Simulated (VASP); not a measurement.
# Li8LaNb7O23 (a cell with a defect) in VASP: electric field gradients with PBE

Aim: the electric field gradients of Li8LaNb7O23 (a cell with a defect) with PBE.

Program: VASP 6.6.1. These are calculated values, not measurements. Logs are shortened: lines on timing, memory, paths and dates and some standing lists are left out, and cuts for length are marked.

## Step 1: The cell of the first run

The cell holds a defect, 39 atoms: a = 5.550 Å, b = 11.101 Å, c = 11.101 Å, α = 55.75°, β = 55.75°, γ = 55.75°.

## Step 2: Electric field gradients, PBE, collinear spin

The input, INCAR:

```
SYSTEM = Li8LaNb7O23
ALGO     = Normal         ! electronic algorithm
EDIFF    = 1E-8           ! SCF threshold, eV
ENCUT    = 520            ! plane-wave cutoff, eV
GGA      = PE             ! functional
ISIF     = 2              ! what is computed and relaxed
ISMEAR   = 0              ! smearing method
ISPIN    = 2              ! spin polarisation
LASPH    = .TRUE.         ! aspherical terms in the spheres
LCHARG   = .FALSE.        ! write CHGCAR
LEFG     = .TRUE.       
LMAXMIX  = 6              ! l up to which the mixer works
LORBIT   = 11             ! projections on sites
LREAL    = Auto         
LWAVE    = .FALSE.        ! write WAVECAR
MAGMOM   = 0 0 0 0 0 0 0 0 -0.01 0 0 0 0 0 -0.01 0.02 0 0 0 0.01 0 0 0.01 0.14 0.02 0.51 0 0 0 0 0 0 0.02 0.01 0.01 0 0.21 0.02 0 ! initial moments
NBANDS   = 161            ! bands
NELECT   = 263.0        
NELM     = 150            ! most SCF steps
NUPDOWN  = 1.0            ! fixed moment
PREC     = Accurate       ! precision mode
SIGMA    = 0.01           ! smearing width, eV
```

The input, KPOINTS:

```
Automatic mesh
0
Gamma
  1 1 1
  0.25 0.25 0.25
```

The input, POSCAR:

```
Li8LaNb7O23
1.0
    2.5949501352      1.4981951591      4.6722232478
   -5.1899002704      2.9963903182      9.3444464955
    0.0000000000     -5.9927806363      9.3444464955
Li Nb O La
8 7 23 1
Direct
    0.7160138260      0.3550705845      0.3629416612
    0.1832834627      0.1243652309      0.1346593661
    0.6855169205      0.3630512115      0.8817931906
    0.2453889409      0.1047923219      0.6072019327
    0.7152693062      0.8499233483      0.3773531168
    0.2162331176      0.6070376711      0.1130490230
    0.7871328470      0.8192732956      0.8493517733
    0.1984428320      0.6252869883      0.6006634903
    0.9668859858      0.5010156439      0.4978096737
    0.5010719086      0.2463477046      0.2524127187
    0.9920936398      0.4972466433      1.0101107518
    0.9997653239      1.0071546554      0.5003193055
    0.4912430305      0.7461844857      0.2529751982
    0.9784176960      0.9890742093      1.0179156963
    0.5013193978      0.7452450361      0.7604598382
    0.2718649597      0.3207690610      0.4473017044
    0.6383240704      0.4416423077      0.1420788700
    0.8726523968      0.1420546431      0.3261589354
    0.4195907153      0.0605776950      0.3799528917
    0.8051865525      0.1915396356      0.0698307696
    0.1382580556      0.3869735016      0.2011786989
    0.2940477443      0.3169295958      0.9611859730
    0.6057247940      0.4590754811      0.6146631733
    1.0644750288      0.1374184875      0.8119789168
    0.8386625209      0.1859581128      0.5502967320
    0.0329476699      0.4204913454      0.6963321504
    0.2917755914      0.8318866405      0.4231095541
    0.6071941980      0.9767766562      0.0779712939
    0.8740872866      0.6573541894      0.3083308419
    0.3755308221      0.5755514280      0.3815072748
    0.7761402630      0.6930063794      0.0695879225
    0.1211574089      0.8920073678      0.1903995991
    0.2865799320      0.8193216551      0.9471066314
    0.6589806201      0.9374142635      0.6476285915
    0.9004819160      0.6321543373      0.8223334518
    0.3828136688      0.5719787375      0.8977860372
    0.7798922526      0.6906668748      0.5748410325
    0.1537723352      0.8869294778      0.6964549463
    0.4677497218      0.2322293457      0.7662543310
```

Potentials or basis: VASP PAW PBE potentials, release 64 (Li_sv, Nb_sv, O, La).

Launch:

```console
$ cat potpaw_PBE.64/Li_sv/POTCAR potpaw_PBE.64/Nb_sv/POTCAR potpaw_PBE.64/O/POTCAR potpaw_PBE.64/La/POTCAR > POTCAR
$ mpirun -np 1 vasp_std > vasp.out
```

OUTCAR:

```text
SYSTEM = Li8LaNb7O23
   EDIFF = 1E-8
   ENCUT = 520
   GGA = PE
   ISIF = 2
   ISMEAR = 0
   ISPIN = 2
   LASPH = .TRUE.
   LORBIT = 11
   LREAL = Auto
   NELECT = 263.0
   NELM = 150
   NUPDOWN = 1.0
   PREC = Accurate

 ion  position               nearest neighbor table
   1  0.716  0.355  0.363-  25 2.02  21 2.08  30 2.13  18 2.21  16 2.27  17 2.28
   2  0.183  0.124  0.135-  18 1.87  28 1.94  22 2.04  20 2.19
   3  0.686  0.363  0.882-  26 1.95  36 1.99  20 2.02  22 2.09
   4  0.245  0.105  0.607-  16 2.06  24 2.06  34 2.08  25 2.23  38 2.28
   5  0.715  0.850  0.377-  19 1.97  37 1.97  32 2.10  27 2.21  29 2.21
   6  0.216  0.607  0.113-  29 2.04  17 2.07  33 2.11  36 2.21  21 2.27
   7  0.787  0.819  0.849-  35 1.95  38 2.00  31 2.00  34 2.16  11 2.79
   8  0.198  0.625  0.601-  23 1.98  35 2.07  27 2.12  37 2.15
   9  0.967  0.501  0.498-  23 1.83  16 1.89  29 1.95  26 2.03  37 2.19  30 2.26
  10  0.501  0.246  0.252-  19 1.87  21 1.89  20 1.93  18 2.10  17 2.14  16 2.17
  11  0.992  0.497  0.010-  17 1.87  22 1.88  35 1.92  31 2.09  21 2.13  36 2.18   7 2.79
  12  1.000  0.007  0.500-  18 1.89  34 1.90  25 1.93  27 1.98  19 2.17  38 2.19
  13  0.491  0.746  0.253-  30 1.83  31 1.92  32 1.98  27 2.04  29 2.07  28 2.36
  14  0.978  0.989  0.018-  28 1.84  24 1.89  33 1.90  32 1.97  20 2.17
  15  0.501  0.745  0.760-  36 1.86  38 1.89  37 1.94  33 2.10  35 2.14  34 2.18
  16  0.272  0.321  0.447-   9 1.89   4 2.06  10 2.17   1 2.27
  17  0.638  0.442  0.142-  11 1.87   6 2.07  10 2.14   1 2.28
  18  0.873  0.142  0.326-   2 1.87  12 1.89  10 2.10   1 2.21
  19  0.420  0.061  0.380-  10 1.87   5 1.97  12 2.17
  20  0.805  0.192  0.070-  10 1.93   3 2.02  14 2.17   2 2.19
  21  0.138  0.387  0.201-  10 1.89   1 2.08  11 2.13   6 2.27
  22  0.294  0.317  0.961-  11 1.88   2 2.04   3 2.09  39 2.33
  23  0.606  0.459  0.615-   9 1.83   8 1.98  39 2.39
  24  0.064  0.137  0.812-  14 1.89   4 2.06  39 2.67
  25  0.839  0.186  0.550-  12 1.93   1 2.02  39 2.21   4 2.23
  26  0.033  0.420  0.696-   3 1.95   9 2.03  39 2.32
  27  0.292  0.832  0.423-  12 1.98  13 2.04   8 2.12   5 2.21
  28  0.607  0.977  0.078-  14 1.84   2 1.94  13 2.36
  29  0.874  0.657  0.308-   9 1.95   6 2.04  13 2.07   5 2.21
  30  0.376  0.576  0.382-  13 1.83   1 2.13   9 2.26
  31  0.776  0.693  0.070-  13 1.92   7 2.00  11 2.09
  32  0.121  0.892  0.190-  14 1.97  13 1.98   5 2.10
  33  0.287  0.819  0.947-  14 1.90  15 2.10   6 2.11
  34  0.659  0.937  0.648-  12 1.90   4 2.08   7 2.16  15 2.18
  35  0.900  0.632  0.822-  11 1.92   7 1.95   8 2.07  15 2.14
  36  0.383  0.572  0.898-  15 1.86   3 1.99  11 2.18   6 2.21
  37  0.780  0.691  0.575-  15 1.94   5 1.97   8 2.15   9 2.19
  38  0.154  0.887  0.696-  15 1.89   7 2.00  12 2.19   4 2.28
  39  0.468  0.232  0.766-  25 2.21  26 2.32  22 2.33  23 2.39  24 2.67

  LATTYP: Found a base centered monoclinic cell.
 ALAT       =    15.1977748150
 B/A-ratio  =     0.6829815988
 C/A-ratio  =     0.3652177897
 COS(beta)  =    -0.0918250334

  Lattice vectors:

 A1 = (   7.7848504056,  -1.4981951591,  -4.6722232477)
 A2 = (   2.5949501352,   7.4909757954,  -4.6722232477)
 A3 = (   2.5949501352,   1.4981951591,   4.6722232478)

Analysis of symmetry for initial positions (statically):
=====================================================================
 Subroutine PRICEL returns:
 Original cell was already a primitive cell.

 Routine SETGRP: Setting up the symmetry group for a
 base centered monoclinic supercell.

 Subroutine GETGRP returns: Found  1 space group operations
 (whereof  1 operations were pure point group operations)
 out of a pool of  4 trial point group operations.

The static configuration has the point symmetry C_1 .

Analysis of symmetry for dynamics (positions and initial velocities):
=====================================================================
 Subroutine PRICEL returns:
 Original cell was already a primitive cell.

[... 220 lines left out ...]
 E-fermi :   3.6814     XC(G=0): -10.5478

 val. band max:        3.5666615266   @ k =   0.2500   0.2500   0.2500
 cond. band min:       4.1624344185   @ k =   0.2500   0.2500   0.2500
 fundamental gap:      0.5957728919
 Fermi energy:         3.6814061855

 spin component 1

 k-point     1 :       0.2500    0.2500    0.2500
  band No.  band energies     occupation
      1     -50.7822      1.00000
      2     -50.7361      1.00000
      3     -50.7324      1.00000
      4     -50.6660      1.00000
      5     -50.6242      1.00000
      6     -50.6014      1.00000
[... 135 lines left out ...]
    142       8.0040      0.00000
    143       8.0768      0.00000
 Fermi energy:         3.6814061855

 spin component 2

 k-point     1 :       0.2500    0.2500    0.2500
  band No.  band energies     occupation
      1     -50.7893      1.00000
      2     -50.7363      1.00000
      3     -50.7329      1.00000
      4     -50.6677      1.00000
      5     -50.6247      1.00000
      6     -50.6128      1.00000
[... 135 lines left out ...]
    142       8.0142      0.00000
    143       8.0914      0.00000
 [bands above 143 left out]

------------------------ aborting loop because EDIFF is reached ----------------------------------------

  FORCE on cell =-STRESS in cart. coord.  units (eV):
  Direction    XX          YY          ZZ          XY          YZ          ZX
  --------------------------------------------------------------------------------------
  -------------------------------------------------------------------------------------
  Total       -3.5793020     -2.3759994     -4.6772592      0.4730886      1.0289688     -0.7243654
  in kB      -13.1545710     -8.7322200    -17.1897591      1.7386847      3.7816432     -2.6621715
  external PRESSURE =     -13.0255167 kB  Pullay stress =       0.0000000 kB

 VOLUME and BASIS-vectors are now :
 -----------------------------------------------------------------------------
  energy-cutoff  :      520.00
  volume of cell :      435.95
      direct lattice vectors                 reciprocal lattice vectors
     2.594950135  1.498195159  4.672223248     0.192681930  0.111244964  0.071343623
    -5.189900270  2.996390318  9.344446495    -0.096340965  0.055622482  0.035671811
     0.000000000 -5.992780636  9.344446495    -0.000000000 -0.111244964  0.035671811

 POSITION                                       TOTAL-FORCE (eV/Angst)
 -----------------------------------------------------------------------------------
      0.01524     -0.03837     10.05480        -0.005962      0.002532     -0.002792
     -0.16983     -0.15974      3.27678         0.009937      0.017078     -0.004837
     -0.10532     -3.16951     14.83527        -0.005546     -0.004527     -0.010220
      0.09291     -2.95719      7.79970        -0.007129      0.001846     -0.005910
     -2.55493      1.35692     14.81012         0.007510      0.005346     -0.007057
     -2.58935      1.46540      7.73910         0.006312      0.002385     -0.004342
[... 31 lines left out ...]
     -4.20404     -1.28573     15.51431         0.010643      0.021418     -0.005124
      0.00854     -3.19536     11.51571        -0.015181      0.002338      0.003897
 -----------------------------------------------------------------------------------
    total drift:                               -0.010471      0.011501     -0.001188

  FREE ENERGIE OF THE ION-ELECTRON SYSTEM (eV)
  ---------------------------------------------------
  free  energy   TOTEN  =      -310.9279854959 eV

  energy  without entropy=     -310.9279854959  energy(sigma->0) =     -310.92798550

 Electric field gradients (V/A^2)
---------------------------------------------------------------------
 ion       V_xx      V_yy      V_zz      V_xy      V_xz      V_yz
---------------------------------------------------------------------
   1      -0.338     0.118     0.220     0.158    -0.301     0.001
   2      -0.234    -0.340     0.574    -0.127    -0.072    -0.582
   3      -0.126    -0.616     0.742     0.243     0.017    -0.451
   4      -0.208     0.342    -0.134     0.521    -0.092     0.310
   5      -0.406     0.237     0.169    -0.165     0.349    -0.551
   6      -0.208    -0.068     0.275    -0.158     0.118     0.076
[... 31 lines left out ...]
  38      -9.728    -0.644    10.371     0.669     4.311    -8.658
  39      39.862    -4.840   -35.022  -151.031    78.107    87.796
---------------------------------------------------------------------

 Electric field gradients after diagonalization (V/A^2)
 (convention: |V_zz| > |V_xx| > |V_yy|)
----------------------------------------------------------------------
 ion       V_xx      V_yy      V_zz     asymmetry (V_yy - V_xx)/ V_zz
----------------------------------------------------------------------
   1       0.368     0.135    -0.503       0.463
   2      -0.671    -0.186     0.858       0.566
   3      -0.832    -0.049     0.881       0.889
   4      -0.642    -0.073     0.715       0.797
   5      -0.586    -0.272     0.858       0.366
   6       0.307     0.035    -0.342       0.796
[... 31 lines left out ...]
  38     -11.366    -4.237    15.603       0.457
  39     170.207    42.610  -212.817       0.600
----------------------------------------------------------------------

           NMR quadrupolar parameters

 Cq : quadrupolar parameter    Cq=e*Q*V_zz/h
 eta: asymmetry parameters     (V_yy - V_xx)/ V_zz
 Q  : nuclear electric quadrupole moment in mb (millibarn)
----------------------------------------------------------------------
 ion       Cq(MHz)       eta       Q (mb)
----------------------------------------------------------------------
   1      -0.001       0.463       1.000
   2       0.002       0.566       1.000
   3       0.002       0.889       1.000
   4       0.002       0.797       1.000
   5       0.002       0.366       1.000
   6      -0.001       0.796       1.000
[... 31 lines left out ...]
  38       0.038       0.457       1.000
  39      -0.515       0.600       1.000
----------------------------------------------------------------------

 total charge

# of ion       s       p       d       f       tot
--------------------------------------------------
    1        2.012   0.045   0.000   0.000   2.057
    2        2.022   0.057   0.000   0.000   2.079
    3        2.019   0.054   0.000   0.000   2.072
    4        2.013   0.044   0.000   0.000   2.057
    5        2.017   0.050   0.000   0.000   2.067
    6        2.013   0.045   0.000   0.000   2.057
[... 31 lines left out ...]
   38        1.569   3.487   0.000   0.000   5.056
   39        2.018   5.680   0.649   0.263   8.610
--------------------------------------------------
tot         69.785 129.038  15.371   0.263 214.457

 magnetization (x)

# of ion       s       p       d       f       tot
--------------------------------------------------
    1       -0.000  -0.000   0.000   0.000  -0.000
    2       -0.000  -0.000   0.000   0.000  -0.000
    3       -0.000  -0.001   0.000   0.000  -0.001
    4       -0.000  -0.000   0.000   0.000  -0.000
    5        0.001   0.001   0.000   0.000   0.002
    6        0.000   0.000   0.000   0.000   0.000
[... 31 lines left out ...]
   38        0.000   0.019   0.000   0.000   0.020
   39        0.001   0.003  -0.001   0.002   0.005
--------------------------------------------------
tot          0.015   0.865  -0.037   0.002   0.845
```

Wall time 14 min (1 thread of AMD EPYC 7R43 (Zen 3), shared host); peak memory 0.9 GiB.

What came out:

```
Free energy                                           : -310.9280 eV
Largest force                                         : 0.062 eV/Å
Net moment                                            : 1.00 μB per cell
Site moments                                          : Li -0.00, +0.00 (each value once); Nb -0.02, -0.00, -0.01 (each value once); O +0.02, +0.00, +0.01, +0.12, +0.45, -0.00, +0.18 (each value once); La +0.01 μB
Largest electric field gradient by atom               : Li -0.5, +0.9, +0.7, -0.3, +1.5, +0.5 (each value once); Nb +59.6, +71.9, -53.2, -96.2, -79.5, +81.3, +24.7; O +34.9, -17.3, +23.3, -23.0, +28.5, -24.0, -14.6, -12.5, -26.1, -14.1, +140.1, -23.6, -16.0, +25.8, +10.6, -29.0, -31.1, +19.4, +16.0, +20.2, -18.0, +50.1, +15.6; La -212.8 V/Å²
Valence electrons inside the program's atomic spheres : Li 2.06, 2.08, 2.07 (each value once); Nb 10.45, 10.41, 10.44, 10.42, 10.57 (each value once); O 5.05, 5.07, 5.09, 5.06, 4.99, 4.95, 5.04, 5.02 (each value once); La 8.61
```

Forces on the atoms (eV/Å):
```
Li  -0.006  0.003 -0.003
Li   0.010  0.017 -0.005
Li  -0.006 -0.005 -0.010
Li  -0.007  0.002 -0.006
Li   0.008  0.005 -0.007
Li   0.006  0.002 -0.004
Li  -0.021 -0.005  0.001
Li  -0.005 -0.003 -0.006
Nb  -0.015  0.030  0.029
Nb  -0.026 -0.001  0.055
Nb  -0.029  0.005  0.021
Nb   0.020 -0.003  0.019
Nb  -0.042 -0.001  0.046
Nb   0.016 -0.004  0.034
Nb  -0.003  0.014  0.030
O    0.010  0.008 -0.020
O    0.016  0.006 -0.010
O   -0.021 -0.022 -0.011
O   -0.017 -0.017 -0.010
O    0.012  0.000 -0.017
O    0.008  0.006 -0.002
O    0.007  0.009 -0.018
O    0.009 -0.011 -0.009
O    0.002  0.011  0.008
O    0.007 -0.010 -0.002
O    0.015  0.022  0.011
O   -0.009  0.004 -0.018
O    0.007 -0.021 -0.016
O    0.004 -0.016 -0.007
O    0.003 -0.017 -0.012
O    0.027 -0.001 -0.017
O    0.019  0.007  0.001
O   -0.004  0.008 -0.008
O    0.005  0.003 -0.019
O    0.008 -0.016 -0.010
O   -0.007 -0.012 -0.005
O    0.005 -0.020 -0.001
O    0.011  0.021 -0.005
La  -0.015  0.002  0.004
```

Electric field gradients, principal values (V/Å²):
```
 atom    least   middle  greatest (by size)
 1 Li    0.135    0.368              -0.503
 2 Li   -0.186   -0.671               0.858
 3 Li   -0.049   -0.832               0.881
 4 Li   -0.073   -0.642               0.715
 5 Li   -0.272   -0.586               0.858
 6 Li    0.035    0.307              -0.342
 7 Li   -0.334   -1.120               1.454
 8 Li   -0.087   -0.404               0.491
 9 Nb   -9.668  -49.896              59.563
10 Nb   -4.387  -67.491              71.878
11 Nb    4.345   48.835             -53.179
12 Nb   25.406   70.831             -96.238
13 Nb    5.346   74.116             -79.461
14 Nb  -13.384  -67.961              81.345
15 Nb   -2.782  -21.902              24.684
 16 O   -9.879  -24.988              34.867
 17 O    4.972   12.361             -17.334
 18 O   -6.842  -16.415              23.257
 19 O    8.130   14.839             -22.969
 20 O   -2.009  -26.514              28.523
 21 O    3.476   20.516             -23.992
 22 O    1.998   12.590             -14.588
 23 O    3.665    8.809             -12.474
 24 O    5.245   20.821             -26.065
 25 O    0.664   13.465             -14.129
 26 O  -51.133  -88.922             140.055
 27 O    5.240   18.323             -23.563
 28 O    2.269   13.693             -15.961
 29 O   -8.906  -16.851              25.757
 30 O   -3.772   -6.813              10.585
 31 O   10.513   18.441             -28.954
 32 O    1.082   30.010             -31.092
 33 O   -2.613  -16.770              19.383
 34 O   -1.537  -14.424              15.961
 35 O   -2.530  -17.660              20.190
 36 O    3.496   14.501             -17.997
 37 O   -0.247  -49.830              50.077
 38 O   -4.237  -11.366              15.603
39 La   42.610  170.207            -212.817
```

Caveat: the k points lie up to 1.14 Å⁻¹ apart, too coarse for converged energies, forces and pressures; the cell carries a net charge on a neutralising background, which shifts energy and pressure; the cell is charged against a uniform background, so pressure and absolute levels hang on convention; the cutoff is under 1.25 times the usual one of these potentials, so pressure, stress and relaxed cells hold a basis-set (Pulay) error; without QUAD_EFG the Cq values of the log hold for a quadrupole moment of 1 mb, not for the nuclei; spin-orbit coupling is left out, which moves the levels of the heavy elements; the total moment is fixed, so each spin has its own Fermi level and the state may be an excited one.
